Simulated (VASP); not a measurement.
# MnGa4 (Im-3m) in VASP: single point with r2SCAN

Aim: the single point of MnGa4 with r2SCAN.

Program: VASP 6.6.1. These are calculated values, not measurements. Logs are shortened: lines on timing, memory, paths and dates and some standing lists are left out, and cuts for length are marked.

### 1 The cell of the first run

It takes space group Im-3m (No. 229, cubic). The conventional cell has a = 5.433 Å, b = 5.433 Å, c = 5.433 Å, α = 90.00°, β = 90.00°, γ = 90.00°. Within 3.1 Å of Mn (site symmetry m-3m) lie 8 Ga at 2.35 Å. Ga (site symmetry -3m) has 2 Mn at 2.35 Å and 6 Ga at 2.72 Å within 3.1 Å.

### 2 Single point, r2SCAN, collinear spin, ferromagnetic start (16.04 Å³/atom)

The input, POSCAR:

```
MnGa4
1.0
   -2.7165158263      2.7165158263      2.7165158263
    2.7165158263     -2.7165158263      2.7165158263
    2.7165158263      2.7165158263     -2.7165158263
Mn Ga
1 4
Direct
    0.0000000000      0.0000000000      0.0000000000
    0.0000000000      0.0000000000      0.5000000000
    0.0000000000      0.5000000000      0.0000000000
    0.5000000000      0.0000000000      0.0000000000
    0.5000000000      0.5000000000      0.5000000000
```

The input, INCAR.step1:

```
SYSTEM = MnGa4
PREC = Accurate
ENCUT = 550
ISMEAR = 0
SIGMA = 0.1
LREAL = .False.
LASPH = .True.
NELM = 200
ISPIN = 2
MAGMOM = 1.26 0 0 0 0
LMAXMIX = 4
NBANDS = 44
GGA = PE
ALGO = Normal
EDIFF = 1E-5
LWAVE = .True.
LCHARG = .False.
GGA_COMPAT = .False.
```

The input, INCAR.step2:

```
SYSTEM = MnGa4
PREC = Accurate
ENCUT = 550
EDIFF = 1E-6
ISMEAR = 0
SIGMA = 0.1
LREAL = .False.
LASPH = .True.
NELM = 200
ALGO = Normal
ISIF = 2
LWAVE = .False.
LCHARG = .True.
ISPIN = 2
MAGMOM = 1.26 0 0 0 0
LORBIT = 11
LMAXMIX = 4
METAGGA = R2SCAN
LMIXTAU = .True.
LELF = .True.
LVHAR = .True.
NBANDS = 44
ISTART = 1
GGA_COMPAT = .False.
```

The input, KPOINTS:

```
Automatic mesh
0
Gamma
  10 10 10
  0 0 0
```

Potentials or basis: VASP PAW PBE potentials, release 64 (Mn_pv, Ga_d).

On the command line:

```
cat potpaw_PBE.64/Mn_pv/POTCAR potpaw_PBE.64/Ga_d/POTCAR > POTCAR
cp INCAR.step1 INCAR
mpirun -np 1 vasp_std > vasp.out
cp INCAR.step2 INCAR
mpirun -np 1 vasp_std > vasp.out
```

OUTCAR:

```text
SYSTEM = MnGa4
   PREC = Accurate
   ENCUT = 550
   EDIFF = 1E-6
   ISMEAR = 0
   LREAL = .False.
   LASPH = .True.
   NELM = 200
   ISIF = 2
   ISPIN = 2
   LORBIT = 11
   METAGGA = R2SCAN
   ISTART = 1

 ion  position               nearest neighbor table
   1  0.000  0.000  0.000-   2 2.35   3 2.35   4 2.35   5 2.35   2 2.35   3 2.35   4 2.35   5 2.35

   2  0.000  0.000  0.500-   1 2.35   1 2.35   4 2.72   5 2.72   3 2.72   3 2.72   4 2.72   5 2.72

   3  0.000  0.500  0.000-   1 2.35   1 2.35   4 2.72   5 2.72   2 2.72   2 2.72   5 2.72   4 2.72

   4  0.500  0.000  0.000-   1 2.35   1 2.35   3 2.72   5 2.72   5 2.72   2 2.72   2 2.72   3 2.72

   5  0.500  0.500  0.500-   1 2.35   1 2.35   3 2.72   4 2.72   4 2.72   3 2.72   2 2.72   2 2.72

  LATTYP: Found a body centered cubic cell.
 ALAT       =     5.4330316526

  Lattice vectors:

 A1 = (  -2.7165158263,   2.7165158263,   2.7165158263)
 A2 = (   2.7165158263,  -2.7165158263,   2.7165158263)
 A3 = (   2.7165158263,   2.7165158263,  -2.7165158263)

Analysis of symmetry for initial positions (statically):
=====================================================================
 Subroutine PRICEL returns:
 Original cell was already a primitive cell.

 Routine SETGRP: Setting up the symmetry group for a
 body centered cubic supercell.

 Subroutine GETGRP returns: Found 48 space group operations
 (whereof 48 operations were pure point group operations)
 out of a pool of 48 trial point group operations.

The static configuration has the point symmetry O_h .

Analysis of symmetry for dynamics (positions and initial velocities):
=====================================================================
 Subroutine PRICEL returns:
 Original cell was already a primitive cell.

 Routine SETGRP: Setting up the symmetry group for a
 body centered cubic supercell.

 Subroutine GETGRP returns: Found 48 space group operations
 (whereof 48 operations were pure point group operations)
 out of a pool of 48 trial point group operations.

The dynamic configuration has the point symmetry O_h .

Analysis of structural, dynamic, and magnetic symmetry:
=====================================================================
 Subroutine PRICEL returns:
 Original cell was already a primitive cell.

 Routine SETGRP: Setting up the symmetry group for a
 body centered cubic supercell.

 Subroutine GETGRP returns: Found 48 space group operations
 (whereof 48 operations were pure point group operations)
 out of a pool of 48 trial point group operations.

The overall configuration has the point symmetry O_h .

 Subroutine INISYM returns: Found 48 space group operations
 (whereof 48 operations are pure point group operations),
 and found     1 'primitive' translations

----------------------------------------------------------------------------------------

                                     Primitive cell

  volume of cell :      80.1857

  direct lattice vectors                    reciprocal lattice vectors
    -2.716515826  2.716515826  2.716515826     0.000000000  0.184059299  0.184059299
     2.716515826 -2.716515826  2.716515826     0.184059299  0.000000000  0.184059299
     2.716515826  2.716515826 -2.716515826     0.184059299  0.184059299  0.000000000

  length of vectors
     4.705143431  4.705143431  4.705143431     0.260299158  0.260299158  0.260299158

  position of ions in fractional coordinates (direct lattice)
     0.000000000  0.000000000  0.000000000
     0.000000000  0.000000000  0.500000000
     0.000000000  0.500000000  0.000000000
     0.500000000  0.000000000  0.000000000
     0.500000000  0.500000000  0.500000000

  ion indices of the primitive-cell ions
   primitive index   ion index
                 1           1
                 2           2
                 3           3
                 4           4
                 5           5

----------------------------------------------------------------------------------------

 KPOINTS: Automatic mesh

Automatic generation of k-mesh.
 Grid dimensions read from file:
 generate k-points for:   10   10   10

 Generating k-lattice:

  Cartesian coordinates                     Fractional coordinates (reciprocal lattice)
     0.000000000  0.018405930  0.018405930     0.100000000  0.000000000  0.000000000
     0.018405930  0.000000000  0.018405930     0.000000000  0.100000000  0.000000000
     0.018405930  0.018405930  0.000000000     0.000000000  0.000000000  0.100000000

  Length of vectors
     0.026029916  0.026029916  0.026029916

  Shift w.r.t. Gamma in fractional coordinates (k-lattice)
     0.000000000  0.000000000  0.000000000

 Subroutine IBZKPT returns following result:
 ===========================================

 Found     47 irreducible k-points:

 Following reciprocal coordinates:
            Coordinates               Weight
  0.000000  0.000000  0.000000      1.000000
  0.100000  0.000000  0.000000     12.000000
  0.200000  0.000000  0.000000     12.000000
  0.300000  0.000000  0.000000     12.000000
  0.400000  0.000000  0.000000     12.000000
  0.500000  0.000000  0.000000      6.000000
[... 16 lines left out ...]
  0.300000  0.300000  0.100000      8.000000
 -0.300000  0.300000  0.100000     24.000000
 [... further k-points ...]
   k-points           NKPTS =     47   k-points in BZ     NKDIM =     47   number of bands    NBANDS=     44
   number of dos      NEDOS =    301   number of ions     NIONS =      5
   total plane-waves  NPLWV =  46656
   dimension x,y,z NGX =    36 NGY =   36 NGZ =   36
   dimension x,y,z NGXF=    72 NGYF=   72 NGZF=   72
   ions per type =               1   4
   NGX,Y,Z   is equivalent  to a cutoff of  12.72, 12.72, 12.72 a.u.
   NGXF,Y,Z  is equivalent  to a cutoff of  25.44, 25.44, 25.44 a.u.
 SYSTEM =  MnGa4
   PREC   = accura    normal or accurate (medium, high low for compatibility)
   ISTART =      1    job   : 0-new  1-cont  2-samecut
   ICHARG =      0    charge: 1-file 2-atom 10-const
   ISPIN  =      2    spin polarized calculation?
   LNONCOLLINEAR =      F non collinear calculations
   LSORBIT =      F    spin-orbit coupling
   LASPH  =      T    aspherical Exc in radial PAW
   ENCUT  =  550.0 eV  40.42 Ry    6.36 a.u.   9.00  9.00  9.00*2*pi/ulx,y,z
   NELM   =    200;   NELMIN=  2; NELMDL=  0     # of ELM steps
   EDIFF  = 0.1E-05   stopping-criterion for ELM
   LREAL  =      F    real-space projection
   EDIFFG = 0.1E-04   stopping-criterion for IOM
   NSW    =      0    number of steps for IOM
   IBRION =     -1    ionic relax: 0-MD 1-quasi-New 2-CG
   NFREE  =      0    steps in history (QN), initial steepest desc. (CG)
   ISIF   =      2    stress and relaxation
   ISYM   =      2    0-nonsym 1-usesym 2-fastsym
   POTIM  = 0.5000    time-step for ionic-motion
   TEBEG  =    0.0;   TEEND  =   0.0 temperature during run
   PSTRESS=    0.0 pullay stress
   NELECT =      65.0000    total number of electrons
   NUPDOWN=      -1.0000    fix difference up-down
   EMIN   =  10.00;   EMAX   =-10.00  energy-range for DOS
   EFERMI =   0.00;   METHOD = LEGACY
   ISMEAR =     0;   SIGMA  =   0.10  broadening in eV -4-tet -1-fermi 0-gaus
   EFERMI_NEDOS =   21; number of points for ismear=-14 and -15
   IALGO  =     38    algorithm
   IMIX   =      4    mixing-type and parameters
     AMIX     =   0.40;   BMIX     =  1.00
     AMIX_MAG =   1.60;   BMIX_MAG =  1.00
  volume/ion in A,a.u.               =      16.04       108.22
  Fermi-wavevector in a.u.,A,eV,Ry     =   1.526442  2.884558 31.701928  2.330026
  Thomas-Fermi vector in A             =   2.634475
   LORBIT       =     11    0 simple, 1 ext, 2 COOP (PROOUT), +10 PAW based schemes
   METAGGA = R2SCAN    functional components
   LHFCALC =     F    Hartree Fock is set to
   AEXX    =    0.0000 exact exchange contribution
   IVDW    =     0    specifies the selected vdW correction
   LEPSILON=     F    determine dielectric tensor
   LRPA    =     F    only Hartree local field effects (RPA)
 spin polarized calculation
 Gauss-broadening in eV      SIGMA  =   0.10
  energy-cutoff  :      550.00
  volume of cell :       80.19
 maximum number of plane-waves:      2382
   NGX = 17   NGY = 17   NGZ = 17

 number of electron      65.0000058 magnetization       0.8289145

 Free energy of the ion-electron system (eV)
  ---------------------------------------------------
  ext. energy  EPLUGINS =         0.00000000
  ---------------------------------------------------
  free energy    TOTEN  =       -61.02821305 eV

  energy without entropy =      -61.01873763  energy(sigma->0) =      -61.02347534

 E-fermi :   6.7069     XC(G=0): -12.7242

 val. band max:        6.6900120956   @ k =   0.2000   0.0000   0.0000
 cond. band min:       6.7084463678   @ k =  -0.4000   0.5000   0.2000
 fundamental gap:      0.0184342722
 Fermi energy:         6.7069159935

 spin component 1

 k-point     1 :       0.0000    0.0000    0.0000
  band No.  band energies     occupation
      1     -43.7006      1.00000
      2     -43.7006      1.00000
      3     -43.7006      1.00000
      4      -9.1604      1.00000
      5      -9.1604      1.00000
      6      -9.0621      1.00000
[... 36 lines left out ...]
     43      15.2624      0.00000
     44      15.2625      0.00000

 k-point     2 :       0.1000    0.0000    0.0000
  band No.  band energies     occupation
      1     -43.7007      1.00000
      2     -43.7006      1.00000
      3     -43.7006      1.00000
      4      -9.1537      1.00000
      5      -9.1457      1.00000
      6      -9.0512      1.00000
[... 36 lines left out ...]
     43      14.7333      0.00000
     44      15.3980      0.00000

 k-point     3 :       0.2000    0.0000    0.0000
  band No.  band energies     occupation
      1     -43.7010      1.00000
      2     -43.7008      1.00000
      3     -43.7006      1.00000
      4      -9.1350      1.00000
      5      -9.1030      1.00000
      6      -9.0233      1.00000
[... 976 lines left out ...]
     43      13.5774      0.00000
     44      13.5774      0.00000

 k-point    24 :      -0.3000    0.3000    0.1000
  band No.  band energies     occupation
      1     -43.7014      1.00000
      2     -43.7010      1.00000
      3     -43.7007      1.00000
      4      -9.1157      1.00000
      5      -9.0215      1.00000
      6      -9.0017      1.00000
[... 36 lines left out ...]
     43      15.4877      0.00000
     44      16.4518      0.00000

 [... further k-points ...]

 spin component 2

 k-point     1 :       0.0000    0.0000    0.0000
  band No.  band energies     occupation
      1     -42.2481      1.00000
      2     -42.2481      1.00000
      3     -42.2481      1.00000
      4      -9.1714      1.00000
      5      -9.1714      1.00000
      6      -9.0718      1.00000
[... 36 lines left out ...]
     43      15.2073      0.00000
     44      15.2073      0.00000

 k-point     2 :       0.1000    0.0000    0.0000
  band No.  band energies     occupation
      1     -42.2482      1.00000
      2     -42.2482      1.00000
      3     -42.2481      1.00000
      4      -9.1646      1.00000
      5      -9.1565      1.00000
      6      -9.0607      1.00000
[... 36 lines left out ...]
     43      14.7220      0.00000
     44      15.3471      0.00000

 k-point     3 :       0.2000    0.0000    0.0000
  band No.  band energies     occupation
      1     -42.2487      1.00000
      2     -42.2484      1.00000
      3     -42.2481      1.00000
      4      -9.1459      1.00000
      5      -9.1129      1.00000
      6      -9.0329      1.00000
[... 976 lines left out ...]
     43      13.6002      0.00000
     44      13.6002      0.00000

 k-point    24 :      -0.3000    0.3000    0.1000
  band No.  band energies     occupation
      1     -42.2492      1.00000
      2     -42.2487      1.00000
      3     -42.2482      1.00000
      4      -9.1269      1.00000
      5      -9.0276      1.00000
      6      -9.0150      1.00000
[... 36 lines left out ...]
     43      15.5963      0.00000
     44      16.4336      0.00000

 [... further k-points ...]
[... 5 lines left out ...]
  --------------------------------------------------------------------------------------
  -------------------------------------------------------------------------------------
  Total        3.6682311      3.6682311      3.6682311      0.0000000     -0.0000000      0.0000000
  in kB       73.2943611     73.2943611     73.2943611      0.0000000     -0.0000000      0.0000000
  external PRESSURE =      73.2943611 kB  Pullay stress =       0.0000000 kB

 VOLUME and BASIS-vectors are now :
 -----------------------------------------------------------------------------
  energy-cutoff  :      550.00
  volume of cell :       80.19
      direct lattice vectors                 reciprocal lattice vectors
    -2.716515826  2.716515826  2.716515826     0.000000000  0.184059299  0.184059299
     2.716515826 -2.716515826  2.716515826     0.184059299  0.000000000  0.184059299
     2.716515826  2.716515826 -2.716515826     0.184059299  0.184059299  0.000000000

 POSITION                                       TOTAL-FORCE (eV/Angst)
 -----------------------------------------------------------------------------------
      0.00000      0.00000      0.00000         0.000000     -0.000000      0.000000
      1.35826      1.35826     -1.35826        -0.000000     -0.000000      0.000000
      1.35826     -1.35826      1.35826        -0.000000      0.000000      0.000000
     -1.35826      1.35826      1.35826        -0.000000      0.000000     -0.000000
      1.35826      1.35826      1.35826         0.000000     -0.000000      0.000000
 -----------------------------------------------------------------------------------
    total drift:                               -0.000000     -0.000000      0.000000

  FREE ENERGIE OF THE ION-ELECTRON SYSTEM (eV)
  ---------------------------------------------------
  free  energy   TOTEN  =       -61.0282130536 eV

  energy  without entropy=      -61.0187376338  energy(sigma->0) =      -61.02347534

 total charge

# of ion       s       p       d       tot
------------------------------------------
    1        0.379   6.414   5.356  12.149
    2        0.933   0.821   9.985  11.739
    3        0.933   0.821   9.985  11.739
    4        0.933   0.821   9.985  11.739
    5        0.933   0.821   9.985  11.739
--------------------------------------------------
tot          4.110   9.699  45.295  59.104

 magnetization (x)

# of ion       s       p       d       tot
------------------------------------------
    1        0.003   0.000   1.034   1.037
    2       -0.012  -0.026  -0.004  -0.041
    3       -0.012  -0.026  -0.004  -0.041
    4       -0.012  -0.026  -0.004  -0.041
    5       -0.012  -0.026  -0.004  -0.041
--------------------------------------------------
tot         -0.043  -0.102   1.020   0.874
```

Run time: 42 min. Hardware: 1 thread of Oxide Virtual Turin-like, shared host; peak memory 0.39 GiB.

Results:

```yaml
Free_energy: -61.0282 eV
Pressure: 7.3 GPa
Net_moment: 0.83 μB per cell
Site_moments: Mn +1.04; Ga -0.04 μB
Valence_electrons_inside_the_program's_atomic_spheres: Mn 12.15; Ga 11.74
```

Levels at points of the mesh, in eV from the Fermi level:
Spin up:
```
           k point  band 30  band 31  band 32  band 33  band 34  band 35  band 36  band 37
(0.00, 0.00, 0.00)    -2.05    -2.00    -2.00    -1.21    -1.21    -1.21     1.73     1.73
(0.50, 0.00, 0.00)    -2.39    -2.36    -2.31     0.21     0.48     1.25     2.88     3.05
(0.50, 0.50, 0.50)    -2.76    -2.76    -2.76    -0.63    -0.63     3.58     3.99     3.99
```
Spin down:
| k point | band 30 | band 31 | band 32 | band 33 | band 34 | band 35 |
| --- | --- | --- | --- | --- | --- | --- |
| (0.00, 0.00, 0.00) | -2.20 | -1.20 | -1.20 | -1.20 | -0.34 | -0.34 |
| (0.50, 0.00, 0.00) | -1.83 | -1.35 | -1.05 | 1.15 | 1.23 | 1.39 |
| (0.50, 0.50, 0.50) | -2.32 | -2.32 | -2.32 | 1.23 | 1.23 | 3.53 |

Caveat: the cell stands under pressure; the PAW data sets were made with another functional, which shifts forces and pressure a little.
